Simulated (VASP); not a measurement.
# K2RbScCl6 (I4mm) in VASP: single point with PBEsol

Aim: the single point of K2RbScCl6 with PBEsol.

Program: VASP 6.6.1. These are calculated values, not measurements. Logs are shortened: lines on timing, memory, paths and dates and some standing lists are left out, and cuts for length are marked.

### 1 The cell of the first run

Symmetry: I4mm, No. 107, tetragonal system. Conventional cell: a = 7.826 Å, b = 7.826 Å, c = 11.199 Å, α = 90.00°, β = 90.00°, γ = 90.00°. Within 4.4 Å of K (site symmetry 2mm) lie 8 Cl at 3.22 to 4.16 Å and 2 Sc at 4.28 Å and 2 Rb at 4.33 Å. Rb (site symmetry 4mm) has 6 Cl at 3.03 to 3.25 Å within 4.0 Å. Sc (site symmetry 4mm) has 6 Cl at 2.46 to 2.48 Å within 3.2 Å. Within 3.6 Å of Cl (site symmetry m) lie 1 Sc at 2.48 Å and 1 Rb at 3.06 Å and 2 K at 3.22 Å and 4 Cl at 3.41 to 3.58 Å. Cl (site symmetry 4mm) has 1 Sc at 2.46 Å and 1 Rb at 3.25 Å within 3.3 Å. Cl (site symmetry 4mm) has 1 Sc at 2.46 Å and 1 Rb at 3.03 Å within 3.2 Å.

### 2 Single point, PBEsol (atoms displaced along a vibrational mode, then relaxed in part)

The input, INCAR:

```
SYSTEM = K2RbScCl6
PREC = Accurate
ENCUT = 520
EDIFF = 1E-6
ISMEAR = 0
SIGMA = 0.05
LREAL = .FALSE.
LASPH = .TRUE.
NELM = 60
ALGO = Normal
ISIF = 2
LWAVE = .FALSE.
LCHARG = .TRUE.
GGA = PS
LELF = .TRUE.
LVHAR = .TRUE.
NBANDS = 51
```

The input, KPOINTS:

```
Automatic mesh
0
G
  4 4 4
  0 0 0
```

The input, POSCAR:

```
K2RbScCl6
1.0
    0.0000000000      5.5996404512      5.5337474520
    5.5337474520      0.0000000000      5.5337474520
    5.5337474520      5.5996404512      0.0000000000
K Rb Sc Cl
2 1 1 6
Direct
    0.8285991226      0.6714008774      0.8285991226
    0.3285991226      0.1714008774      0.3285991226
    0.4939435929      0.5060564071      0.4939435929
   -0.0155116541      0.0155116541     -0.0155116541
    0.7496834746      0.2503165254      0.1976026397
    0.1976026397      0.2503165254      0.7496834746
    0.1976026397      0.8023973603      0.7496834746
    0.2037904424      0.7962095576      0.2037904424
    0.7647600325      0.2352399675      0.7647600325
    0.7496834746      0.8023973603      0.1976026397
```

Potentials or basis: VASP PAW PBE potentials, release 64 (K_sv, Rb_sv, Sc_sv, Cl).

Started as:

```console
cat potpaw_PBE.64/K_sv/POTCAR potpaw_PBE.64/Rb_sv/POTCAR potpaw_PBE.64/Sc_sv/POTCAR potpaw_PBE.64/Cl/POTCAR > POTCAR
mpirun -np 1 vasp_std > vasp.out
```

OUTCAR:

```text
SYSTEM = K2RbScCl6
   PREC = Accurate
   ENCUT = 520
   EDIFF = 1E-6
   ISMEAR = 0
   LREAL = .FALSE.
   LASPH = .TRUE.
   NELM = 60
   ISIF = 2
   GGA = PS

 ion  position               nearest neighbor table
   1  0.829  0.671  0.829-   5 3.22   6 3.22   7 3.22  10 3.22   3 4.33   3 4.33
   2  0.329  0.171  0.329-   5 3.22   6 3.22   7 3.22  10 3.22   3 4.33   3 4.33
   3  0.494  0.506  0.494-   9 3.03   6 3.06   7 3.06   5 3.06  10 3.06   8 3.25   2 4.33   2 4.33
                             1 4.33   1 4.33
   4  0.984  0.016  0.984-   8 2.46   9 2.46   7 2.48   5 2.48   6 2.48  10 2.48
   5  0.750  0.250  0.198-   4 2.48   3 3.06   1 3.22   2 3.22
   6  0.198  0.250  0.750-   4 2.48   3 3.06   1 3.22   2 3.22
   7  0.198  0.802  0.750-   4 2.48   3 3.06   1 3.22   2 3.22
   8  0.204  0.796  0.204-   4 2.46   3 3.25
   9  0.765  0.235  0.765-   4 2.46   3 3.03
  10  0.750  0.802  0.198-   4 2.48   3 3.06   1 3.22   2 3.22

  LATTYP: Found a body centered tetragonal cell.
 ALAT       =     7.8259006974
 C/A-ratio  =     1.4310532852

  Lattice vectors:

 A1 = (   0.0000000000,  -5.5996404512,   5.5337474520)
 A2 = (   0.0000000000,  -5.5996404512,  -5.5337474520)
 A3 = (   5.5337474520,   5.5996404512,   0.0000000000)

Analysis of symmetry for initial positions (statically):
=====================================================================
 Subroutine PRICEL returns:
 Original cell was already a primitive cell.

 Routine SETGRP: Setting up the symmetry group for a
 body centered tetragonal supercell.

 Subroutine GETGRP returns: Found  8 space group operations
 (whereof  8 operations were pure point group operations)
 out of a pool of 16 trial point group operations.

The static configuration has the point symmetry C_4v.

Analysis of symmetry for dynamics (positions and initial velocities):
=====================================================================
 Subroutine PRICEL returns:
 Original cell was already a primitive cell.

 Routine SETGRP: Setting up the symmetry group for a
 body centered tetragonal supercell.

 Subroutine GETGRP returns: Found  8 space group operations
 (whereof  8 operations were pure point group operations)
 out of a pool of 16 trial point group operations.

The dynamic configuration has the point symmetry C_4v.

[... 106 lines left out ...]
   IBRION =     -1    ionic relax: 0-MD 1-quasi-New 2-CG
   NFREE  =      0    steps in history (QN), initial steepest desc. (CG)
   ISIF   =      2    stress and relaxation
   ISYM   =      2    0-nonsym 1-usesym 2-fastsym
   POTIM  = 0.5000    time-step for ionic-motion
   TEBEG  =    0.0;   TEEND  =   0.0 temperature during run
   PSTRESS=    0.0 pullay stress
   NELECT =      80.0000    total number of electrons
   NUPDOWN=      -1.0000    fix difference up-down
   EMIN   =  10.00;   EMAX   =-10.00  energy-range for DOS
   EFERMI =   0.00;   METHOD = LEGACY
   ISMEAR =     0;   SIGMA  =   0.05  broadening in eV -4-tet -1-fermi 0-gaus
   EFERMI_NEDOS =   21; number of points for ismear=-14 and -15
   IALGO  =     38    algorithm
   IMIX   =      4    mixing-type and parameters
     AMIX     =   0.40;   BMIX     =  1.00
     AMIX_MAG =   1.60;   BMIX_MAG =  1.00
  volume/ion in A,a.u.               =      34.29       231.43
  Fermi-wavevector in a.u.,A,eV,Ry     =   1.007771  1.904411 13.818112  1.015603
  Thomas-Fermi vector in A             =   2.140597
   LORBIT       =      0    0 simple, 1 ext, 2 COOP (PROOUT), +10 PAW based schemes
   GGA     = PS    functional components
   LHFCALC =     F    Hartree Fock is set to
   AEXX    =    0.0000 exact exchange contribution
   IVDW    =     0    specifies the selected vdW correction
   LEPSILON=     F    determine dielectric tensor
   LRPA    =     F    only Hartree local field effects (RPA)
 non-spin polarized calculation
 Gauss-broadening in eV      SIGMA  =   0.05
  energy-cutoff  :      520.00
  volume of cell :      342.95
 maximum number of plane-waves:      9305
 NGX is ok and might be reduce to    60
   NGX = 29   NGY = 29   NGZ = 29

 number of electron      80.0000003 magnetization

 Free energy of the ion-electron system (eV)
  ---------------------------------------------------
  ext. energy  EPLUGINS =         0.00000000
  ---------------------------------------------------
  free energy    TOTEN  =       -41.80903616 eV

  energy without entropy =      -41.80903616  energy(sigma->0) =      -41.80903616

 E-fermi :  -1.2718     XC(G=0):  -7.2088

 val. band max:       -1.5888104738   @ k =   0.0000   0.0000   0.0000
 cond. band min:       2.3371082512   @ k =   0.5000   0.0000   0.5000
 fundamental gap:      3.9259187250
 Fermi energy:        -1.2718109471

 k-point     1 :       0.0000    0.0000    0.0000
  band No.  band energies     occupation
      1     -49.4154      2.00000
      2     -29.7707      2.00000
      3     -29.7702      2.00000
      4     -28.1482      2.00000
      5     -28.1482      2.00000
      6     -28.1061      2.00000
[... 691 lines left out ...]
     50       6.1560      0.00000
     51       6.3413      0.00000

------------------------ aborting loop because EDIFF is reached ----------------------------------------

  FORCE on cell =-STRESS in cart. coord.  units (eV):
  Direction    XX          YY          ZZ          XY          YZ          ZX
  --------------------------------------------------------------------------------------
  -------------------------------------------------------------------------------------
  Total        0.1041421      0.0879734      0.1041421     -0.0000000      0.0000000      0.0000000
  in kB        0.4865283      0.4109918      0.4865283     -0.0000000      0.0000000      0.0000000
  external PRESSURE =       0.4613494 kB  Pullay stress =       0.0000000 kB

 VOLUME and BASIS-vectors are now :
 -----------------------------------------------------------------------------
  energy-cutoff  :      520.00
  volume of cell :      342.95
      direct lattice vectors                 reciprocal lattice vectors
     0.000000000  5.599640451  5.533747452    -0.090354684  0.089291447  0.090354684
     5.533747452  0.000000000  5.533747452     0.090354684 -0.089291447  0.090354684
     5.533747452  5.599640451  0.000000000     0.090354684  0.089291447 -0.090354684

 POSITION                                       TOTAL-FORCE (eV/Angst)
 -----------------------------------------------------------------------------------
      8.30062      9.27971      8.30062         0.000000     -0.006799      0.000000
      2.76687      3.68007      2.76687         0.000000     -0.006799      0.000000
      5.53375      5.53181      5.53375         0.000000     -0.001964      0.000000
      5.53375     11.02556      5.53375         0.000000      0.004648      0.000000
      2.47867      5.30446      5.53375         0.015847      0.001928      0.000000
      5.53375      5.30446      2.47867         0.000000      0.001928      0.015847
      8.58882      5.30446      5.53375        -0.015847      0.001928      0.000000
      5.53375      2.28231      5.53375         0.000000      0.020446      0.000000
      5.53375      8.56476      5.53375         0.000000     -0.017244      0.000000
      5.53375      5.30446      8.58882         0.000000      0.001928     -0.015847
 -----------------------------------------------------------------------------------
    total drift:                                0.000001     -0.000314      0.000001

  FREE ENERGIE OF THE ION-ELECTRON SYSTEM (eV)
  ---------------------------------------------------
  free  energy   TOTEN  =       -41.8090361575 eV

  energy  without entropy=      -41.8090361575  energy(sigma->0) =      -41.80903616
```

OSZICAR:

```text
N       E                     dE             d eps       ncg     rms          rms(c)
DAV:   1     0.814010676283E+03    0.81401E+03   -0.32877E+04  1334   0.137E+03
DAV:   2     0.501544492064E+02   -0.76386E+03   -0.74333E+03  1662   0.358E+02
DAV:   3    -0.408505163643E+02   -0.91005E+02   -0.90269E+02  2028   0.127E+02
DAV:   4    -0.447747844030E+02   -0.39243E+01   -0.39148E+01  1788   0.291E+01
DAV:   5    -0.451385071322E+02   -0.36372E+00   -0.36354E+00  2436   0.662E+00    0.115E+01
DAV:   6    -0.419634482524E+02    0.31751E+01   -0.67857E+00  1988   0.151E+01    0.634E+00
DAV:   7    -0.417948995505E+02    0.16855E+00   -0.84480E-01  1852   0.392E+00    0.348E+00
DAV:   8    -0.417984929770E+02   -0.35934E-02   -0.24817E-01  1828   0.244E+00    0.641E-01
DAV:   9    -0.418006049711E+02   -0.21120E-02   -0.68361E-02  1892   0.170E+00    0.489E-01
DAV:  10    -0.418036338960E+02   -0.30289E-02   -0.12497E-02  2100   0.841E-01    0.254E-01
DAV:  11    -0.418082877739E+02   -0.46539E-02   -0.89633E-03  1628   0.540E-01    0.123E-01
DAV:  12    -0.418087567624E+02   -0.46899E-03   -0.11705E-03  2172   0.171E-01    0.877E-02
DAV:  13    -0.418089636367E+02   -0.20687E-03   -0.40247E-04  1860   0.100E-01    0.151E-02
DAV:  14    -0.418090281009E+02   -0.64464E-04   -0.10295E-04  1684   0.437E-02    0.239E-02
DAV:  15    -0.418090334952E+02   -0.53943E-05   -0.15340E-05  1996   0.186E-02    0.641E-03
DAV:  16    -0.418090356398E+02   -0.21447E-05   -0.29158E-06  1484   0.110E-02    0.486E-03
DAV:  17    -0.418090361575E+02   -0.51768E-06   -0.10112E-06  1004   0.752E-03
   1 F= -.41809036E+02 E0= -.41809036E+02  d E =-.782991E-20
```

Run time: 4.6 min. Hardware: 1 thread of AMD EPYC 7R13 (Zen 3), shared host; peak memory 0.59 GiB.

What came out:

* Free energy: -41.8090 eV
* Pressure: 0.0 GPa
* Largest force: 0.020 eV/Å
* Band gap on the k mesh: 3.93 eV

Forces on the atoms (eV/Å):
```
K    0.000 -0.007  0.000
K    0.000 -0.007  0.000
Rb   0.000 -0.002  0.000
Sc   0.000  0.005  0.000
Cl   0.016  0.002  0.000
Cl   0.000  0.002  0.016
Cl  -0.016  0.002  0.000
Cl   0.000  0.020  0.000
Cl   0.000 -0.017  0.000
Cl   0.000  0.002 -0.016
```

Caveat: the cell differs from its parent crystal (atoms displaced along a vibrational mode, then relaxed in part); the PAW data sets were made with another functional, which shifts forces and pressure a little. A k mesh can miss the band edges.
